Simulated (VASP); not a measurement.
# Ti2Ga (P6_3/mmc) in VASP: single point with r2SCAN

Aim: the single point of Ti2Ga with r2SCAN.

Program: VASP 6.6.1. These are calculated values, not measurements. Logs are shortened: lines on timing, memory, paths and dates and some standing lists are left out, and cuts for length are marked.

## 1. The cell of the first run

Symmetry: P6_3/mmc, No. 194, hexagonal system. The conventional cell has a = 4.502 Å, b = 4.502 Å, c = 5.456 Å, α = 90.00°, β = 90.00°, γ = 120.00°. Within 3.4 Å of Ti (site symmetry -6m2) lie 5 Ga at 2.60 to 2.73 Å and 6 Ti at 2.94 Å. Within 3.6 Å of Ti (site symmetry -3m) lie 8 Ti at 2.73 to 2.94 Å and 6 Ga at 2.94 Å. Within 3.4 Å of Ga (site symmetry -6m2) lie 11 Ti at 2.60 to 2.94 Å.

## 2. Single point, r2SCAN

The input, POSCAR:

```
Ti2Ga
1.0
    4.5017774390      0.0000000000      0.0000000000
   -2.2508887195      3.8986536244      0.0000000000
    0.0000000000      0.0000000000      5.4555118239
Ti Ga
4 2
Direct
    0.3333333333      0.6666666667      0.7500000000
    0.6666666667      0.3333333333      0.2500000000
    0.0000000000      0.0000000000      0.0000000000
    0.0000000000      0.0000000000      0.5000000000
    0.3333333333      0.6666666667      0.2500000000
    0.6666666667      0.3333333333      0.7500000000
```

The input, INCAR.step1:

```
SYSTEM = Ti2Ga
ALGO = Normal
EDIFF = 1E-4
ENCUT = 520
GGA = PE
ISMEAR = 0
LASPH = .True.
LCHARG = .False.
LREAL = .False.
LWAVE = .True.
NBANDS = 46
NELM = 80
PREC = Accurate
SIGMA = 0.1
```

The input, INCAR.step2:

```
SYSTEM = Ti2Ga
ALGO = Normal
EDIFF = 1E-6
ENCUT = 520
ISIF = 2
ISMEAR = 0
ISTART = 1
LASPH = .True.
LCHARG = .False.
LMIXTAU = .True.
LREAL = .False.
LWAVE = .False.
METAGGA = R2SCAN
NBANDS = 46
NELM = 80
PREC = Accurate
SIGMA = 0.1
```

The input, KPOINTS:

```
k-points
0
Gamma
  12 12 8
  0 0 0
```

Potentials or basis: VASP PAW PBE potentials, release 64 (Ti_sv, Ga_d).

Command:

```
$ cat potpaw_PBE.64/Ti_sv/POTCAR potpaw_PBE.64/Ga_d/POTCAR > POTCAR
$ cp INCAR.step1 INCAR
$ mpirun -np 1 vasp_std > vasp.out
$ cp INCAR.step2 INCAR
$ mpirun -np 1 vasp_std > vasp.out
```

OUTCAR:

```text
SYSTEM = Ti2Ga
   EDIFF = 1E-6
   ENCUT = 520
   ISIF = 2
   ISMEAR = 0
   ISTART = 1
   LASPH = .True.
   LREAL = .False.
   METAGGA = R2SCAN
   NELM = 80
   PREC = Accurate

 ion  position               nearest neighbor table
   1  0.333  0.667  0.750-   6 2.60   6 2.60   6 2.60   5 2.73   5 2.73
   2  0.667  0.333  0.250-   5 2.60   5 2.60   5 2.60   6 2.73   6 2.73
   3  0.000  0.000  0.000-   4 2.73   4 2.73
   4  0.000  0.000  0.500-   3 2.73   3 2.73
   5  0.333  0.667  0.250-   2 2.60   2 2.60   2 2.60   1 2.73   1 2.73
   6  0.667  0.333  0.750-   1 2.60   1 2.60   1 2.60   2 2.73   2 2.73

  LATTYP: Found a hexagonal cell.
 ALAT       =     4.5017774390
 C/A-ratio  =     1.2118572937

  Lattice vectors:

 A1 = (   4.5017774390,   0.0000000000,   0.0000000000)
 A2 = (  -2.2508887195,   3.8986536244,   0.0000000000)
 A3 = (   0.0000000000,   0.0000000000,   5.4555118239)

Analysis of symmetry for initial positions (statically):
=====================================================================
 Subroutine PRICEL returns:
 Original cell was already a primitive cell.

 Routine SETGRP: Setting up the symmetry group for a
 hexagonal supercell.

 Subroutine GETGRP returns: Found 24 space group operations
 (whereof 12 operations were pure point group operations)
 out of a pool of 24 trial point group operations.

The static configuration has the point symmetry D_3d.
 The point group associated with its full space group is D_6h.

Analysis of symmetry for dynamics (positions and initial velocities):
=====================================================================
 Subroutine PRICEL returns:
 Original cell was already a primitive cell.

 Routine SETGRP: Setting up the symmetry group for a
 hexagonal supercell.

 Subroutine GETGRP returns: Found 24 space group operations
 (whereof 12 operations were pure point group operations)
 out of a pool of 24 trial point group operations.

The dynamic configuration has the point symmetry D_3d.
 The point group associated with its full space group is D_6h.

 Subroutine INISYM returns: Found 24 space group operations
 (whereof 12 operations are pure point group operations),
 and found     1 'primitive' translations

----------------------------------------------------------------------------------------

                                     Primitive cell

  volume of cell :      95.7490

  direct lattice vectors                    reciprocal lattice vectors
     4.501777439  0.000000000  0.000000000     0.222134482  0.128249403  0.000000000
    -2.250888719  3.898653624  0.000000000     0.000000000  0.256498806  0.000000000
     0.000000000  0.000000000  5.455511824     0.000000000  0.000000000  0.183300858

  length of vectors
     4.501777439  4.501777439  5.455511824     0.256498806  0.256498806  0.183300858

  position of ions in fractional coordinates (direct lattice)
     0.333333333  0.666666667  0.750000000
     0.666666667  0.333333333  0.250000000
     0.000000000  0.000000000  0.000000000
     0.000000000  0.000000000  0.500000000
     0.333333333  0.666666667  0.250000000
     0.666666667  0.333333333  0.750000000

  ion indices of the primitive-cell ions
   primitive index   ion index
                 1           1
                 2           2
                 3           3
                 4           4
                 5           5
                 6           6

----------------------------------------------------------------------------------------

 KPOINTS: k-points

Automatic generation of k-mesh.
 Grid dimensions read from file:
 generate k-points for:   12   12    8

 Generating k-lattice:

  Cartesian coordinates                     Fractional coordinates (reciprocal lattice)
     0.018511207  0.010687450  0.000000000     0.083333333  0.000000000  0.000000000
     0.000000000  0.021374901  0.000000000     0.000000000  0.083333333  0.000000000
     0.000000000  0.000000000  0.022912607     0.000000000  0.000000000  0.125000000

  Length of vectors
     0.021374901  0.021374901  0.022912607

  Shift w.r.t. Gamma in fractional coordinates (k-lattice)
     0.000000000  0.000000000  0.000000000

 Subroutine IBZKPT returns following result:
 ===========================================

 Found     95 irreducible k-points:

 Following reciprocal coordinates:
            Coordinates               Weight
  0.000000  0.000000  0.000000      1.000000
  0.083333 -0.000000  0.000000      6.000000
  0.166667 -0.000000  0.000000      6.000000
  0.250000  0.000000  0.000000      6.000000
  0.333333  0.000000  0.000000      6.000000
  0.416667 -0.000000  0.000000      6.000000
[... 16 lines left out ...]
  0.250000  0.000000  0.125000     12.000000
  0.333333  0.000000  0.125000     12.000000
 [... further k-points ...]
   k-points           NKPTS =     95   k-points in BZ     NKDIM =     95   number of bands    NBANDS=     46
   number of dos      NEDOS =    301   number of ions     NIONS =      6
   total plane-waves  NPLWV =  54432
   dimension x,y,z NGX =    36 NGY =   36 NGZ =   42
   dimension x,y,z NGXF=    72 NGYF=   72 NGZF=   84
   ions per type =               4   2
   NGX,Y,Z   is equivalent  to a cutoff of  13.29, 13.29, 12.80 a.u.
   NGXF,Y,Z  is equivalent  to a cutoff of  26.59, 26.59, 25.60 a.u.
 SYSTEM =  Ti2Ga
   PREC   = accura    normal or accurate (medium, high low for compatibility)
   ISTART =      1    job   : 0-new  1-cont  2-samecut
   ICHARG =      0    charge: 1-file 2-atom 10-const
   ISPIN  =      1    spin polarized calculation?
   LNONCOLLINEAR =      F non collinear calculations
   LSORBIT =      F    spin-orbit coupling
   LASPH  =      T    aspherical Exc in radial PAW
   ENCUT  =  520.0 eV  38.22 Ry    6.18 a.u.   8.37  8.37 10.14*2*pi/ulx,y,z
   NELM   =     80;   NELMIN=  2; NELMDL=  0     # of ELM steps
   EDIFF  = 0.1E-05   stopping-criterion for ELM
   LREAL  =      F    real-space projection
   EDIFFG = 0.1E-04   stopping-criterion for IOM
   NSW    =      0    number of steps for IOM
   IBRION =     -1    ionic relax: 0-MD 1-quasi-New 2-CG
   NFREE  =      0    steps in history (QN), initial steepest desc. (CG)
   ISIF   =      2    stress and relaxation
   ISYM   =      2    0-nonsym 1-usesym 2-fastsym
   POTIM  = 0.5000    time-step for ionic-motion
   TEBEG  =    0.0;   TEEND  =   0.0 temperature during run
   PSTRESS=    0.0 pullay stress
   NELECT =      74.0000    total number of electrons
   NUPDOWN=      -1.0000    fix difference up-down
   EMIN   =  10.00;   EMAX   =-10.00  energy-range for DOS
   EFERMI =   0.00;   METHOD = LEGACY
   ISMEAR =     0;   SIGMA  =   0.10  broadening in eV -4-tet -1-fermi 0-gaus
   EFERMI_NEDOS =   21; number of points for ismear=-14 and -15
   IALGO  =     38    algorithm
   IMIX   =      4    mixing-type and parameters
     AMIX     =   0.40;   BMIX     =  1.00
     AMIX_MAG =   1.60;   BMIX_MAG =  1.00
  volume/ion in A,a.u.               =      15.96       107.69
  Fermi-wavevector in a.u.,A,eV,Ry     =   1.502360  2.839049 30.709514  2.257086
  Thomas-Fermi vector in A             =   2.613611
   LORBIT       =      0    0 simple, 1 ext, 2 COOP (PROOUT), +10 PAW based schemes
   METAGGA = R2SCAN    functional components
   LHFCALC =     F    Hartree Fock is set to
   AEXX    =    0.0000 exact exchange contribution
   IVDW    =     0    specifies the selected vdW correction
   LEPSILON=     F    determine dielectric tensor
   LRPA    =     F    only Hartree local field effects (RPA)
 non-spin polarized calculation
 Gauss-broadening in eV      SIGMA  =   0.10
  energy-cutoff  :      520.00
  volume of cell :       95.75
 maximum number of plane-waves:      2606
 NGX is ok and might be reduce to    36
   NGX = 17   NGY = 17   NGZ = 21

 number of electron      74.0000003 magnetization

 Free energy of the ion-electron system (eV)
  ---------------------------------------------------
  ext. energy  EPLUGINS =         0.00000000
  ---------------------------------------------------
  free energy    TOTEN  =       -77.46747883 eV

  energy without entropy =      -77.43746945  energy(sigma->0) =      -77.45247414

 E-fermi :   8.2358     XC(G=0): -12.9555

 val. band max:        8.2322178408   @ k =   0.3333   0.3333   0.2500
 cond. band min:       8.2380373914   @ k =   0.3333   0.3333   0.1250
 fundamental gap:      0.0058195506
 Fermi energy:         8.2358343675

 k-point     1 :       0.0000    0.0000    0.0000
  band No.  band energies     occupation
      1     -50.7927      2.00000
      2     -50.7636      2.00000
      3     -50.6299      2.00000
      4     -50.5678      2.00000
      5     -26.1937      2.00000
      6     -26.0947      2.00000
[... 38 lines left out ...]
     45      11.0429      0.00000
     46      11.0429      0.00000

 k-point     2 :       0.0833   -0.0000    0.0000
  band No.  band energies     occupation
      1     -50.7914      2.00000
      2     -50.7637      2.00000
      3     -50.6311      2.00000
      4     -50.5678      2.00000
      5     -26.2018      2.00000
      6     -26.0990      2.00000
[... 38 lines left out ...]
     45      11.0439      0.00000
     46      11.0893      0.00000

 k-point     3 :       0.1667   -0.0000    0.0000
  band No.  band energies     occupation
      1     -50.7877      2.00000
      2     -50.7639      2.00000
      3     -50.6346      2.00000
      4     -50.5677      2.00000
      5     -26.2217      2.00000
      6     -26.1099      2.00000
[... 38 lines left out ...]
     45      11.0328      0.00000
     46      11.1305      0.00000

 k-point     4 :       0.2500    0.0000    0.0000
  band No.  band energies     occupation
      1     -50.7823      2.00000
      2     -50.7641      2.00000
      3     -50.6396      2.00000
      4     -50.5677      2.00000
      5     -26.2449      2.00000
      6     -26.1231      2.00000
[... 920 lines left out ...]
     45      11.0077      0.00000
     46      11.1955      0.00000

 k-point    23 :       0.2500    0.0000    0.1250
  band No.  band energies     occupation
      1     -50.7814      2.00000
      2     -50.7646      2.00000
      3     -50.6371      2.00000
      4     -50.5706      2.00000
      5     -26.2250      2.00000
      6     -26.1185      2.00000
[... 38 lines left out ...]
     45      10.9506      0.00000
     46      11.1366      0.00000

 k-point    24 :       0.3333    0.0000    0.1250
  band No.  band energies     occupation
      1     -50.7757      2.00000
      2     -50.7649      2.00000
      3     -50.6423      2.00000
      4     -50.5707      2.00000
      5     -26.2451      2.00000
      6     -26.1300      2.00000
[... 38 lines left out ...]
     45      10.8658      0.00000
     46      10.9278      0.00000

 [... further k-points ...]
[... 5 lines left out ...]
  --------------------------------------------------------------------------------------
  -------------------------------------------------------------------------------------
  Total        0.2386282      0.2386282      0.2062354      0.0000000     -0.0000000      0.0000000
  in kB        3.9929893      3.9929893      3.4509573      0.0000000     -0.0000000      0.0000000
  external PRESSURE =       3.8123120 kB  Pullay stress =       0.0000000 kB

 VOLUME and BASIS-vectors are now :
 -----------------------------------------------------------------------------
  energy-cutoff  :      520.00
  volume of cell :       95.75
      direct lattice vectors                 reciprocal lattice vectors
     4.501777439  0.000000000  0.000000000     0.222134482  0.128249403  0.000000000
    -2.250888719  3.898653624  0.000000000     0.000000000  0.256498806  0.000000000
     0.000000000  0.000000000  5.455511824     0.000000000  0.000000000  0.183300858

 POSITION                                       TOTAL-FORCE (eV/Angst)
 -----------------------------------------------------------------------------------
     -0.00000      2.59910      4.09163        -0.000000      0.000000     -0.000000
      2.25089      1.29955      1.36388         0.000000     -0.000000     -0.000000
      0.00000      0.00000      0.00000        -0.000000      0.000000      0.000000
      0.00000      0.00000      2.72776        -0.000000      0.000000      0.000000
     -0.00000      2.59910      1.36388         0.000000     -0.000000     -0.000000
      2.25089      1.29955      4.09163        -0.000000      0.000000      0.000000
 -----------------------------------------------------------------------------------
    total drift:                               -0.000000      0.000000     -0.000000

  FREE ENERGIE OF THE ION-ELECTRON SYSTEM (eV)
  ---------------------------------------------------
  free  energy   TOTEN  =       -77.4674788262 eV

  energy  without entropy=      -77.4374694476  energy(sigma->0) =      -77.45247414
```

Run time: 46 min. Hardware: 1 thread of Intel Xeon 8259CL, shared host; peak memory 0.47 GiB.

Results:

```yaml
Free_energy: -77.4675 eV
Pressure: 0.4 GPa
Band_gap_on_the_k_mesh: zero (bands 37 and 38 overlap by 1.06 eV)
```

Caveat: the PAW data sets were made with another functional, which shifts forces and pressure a little.
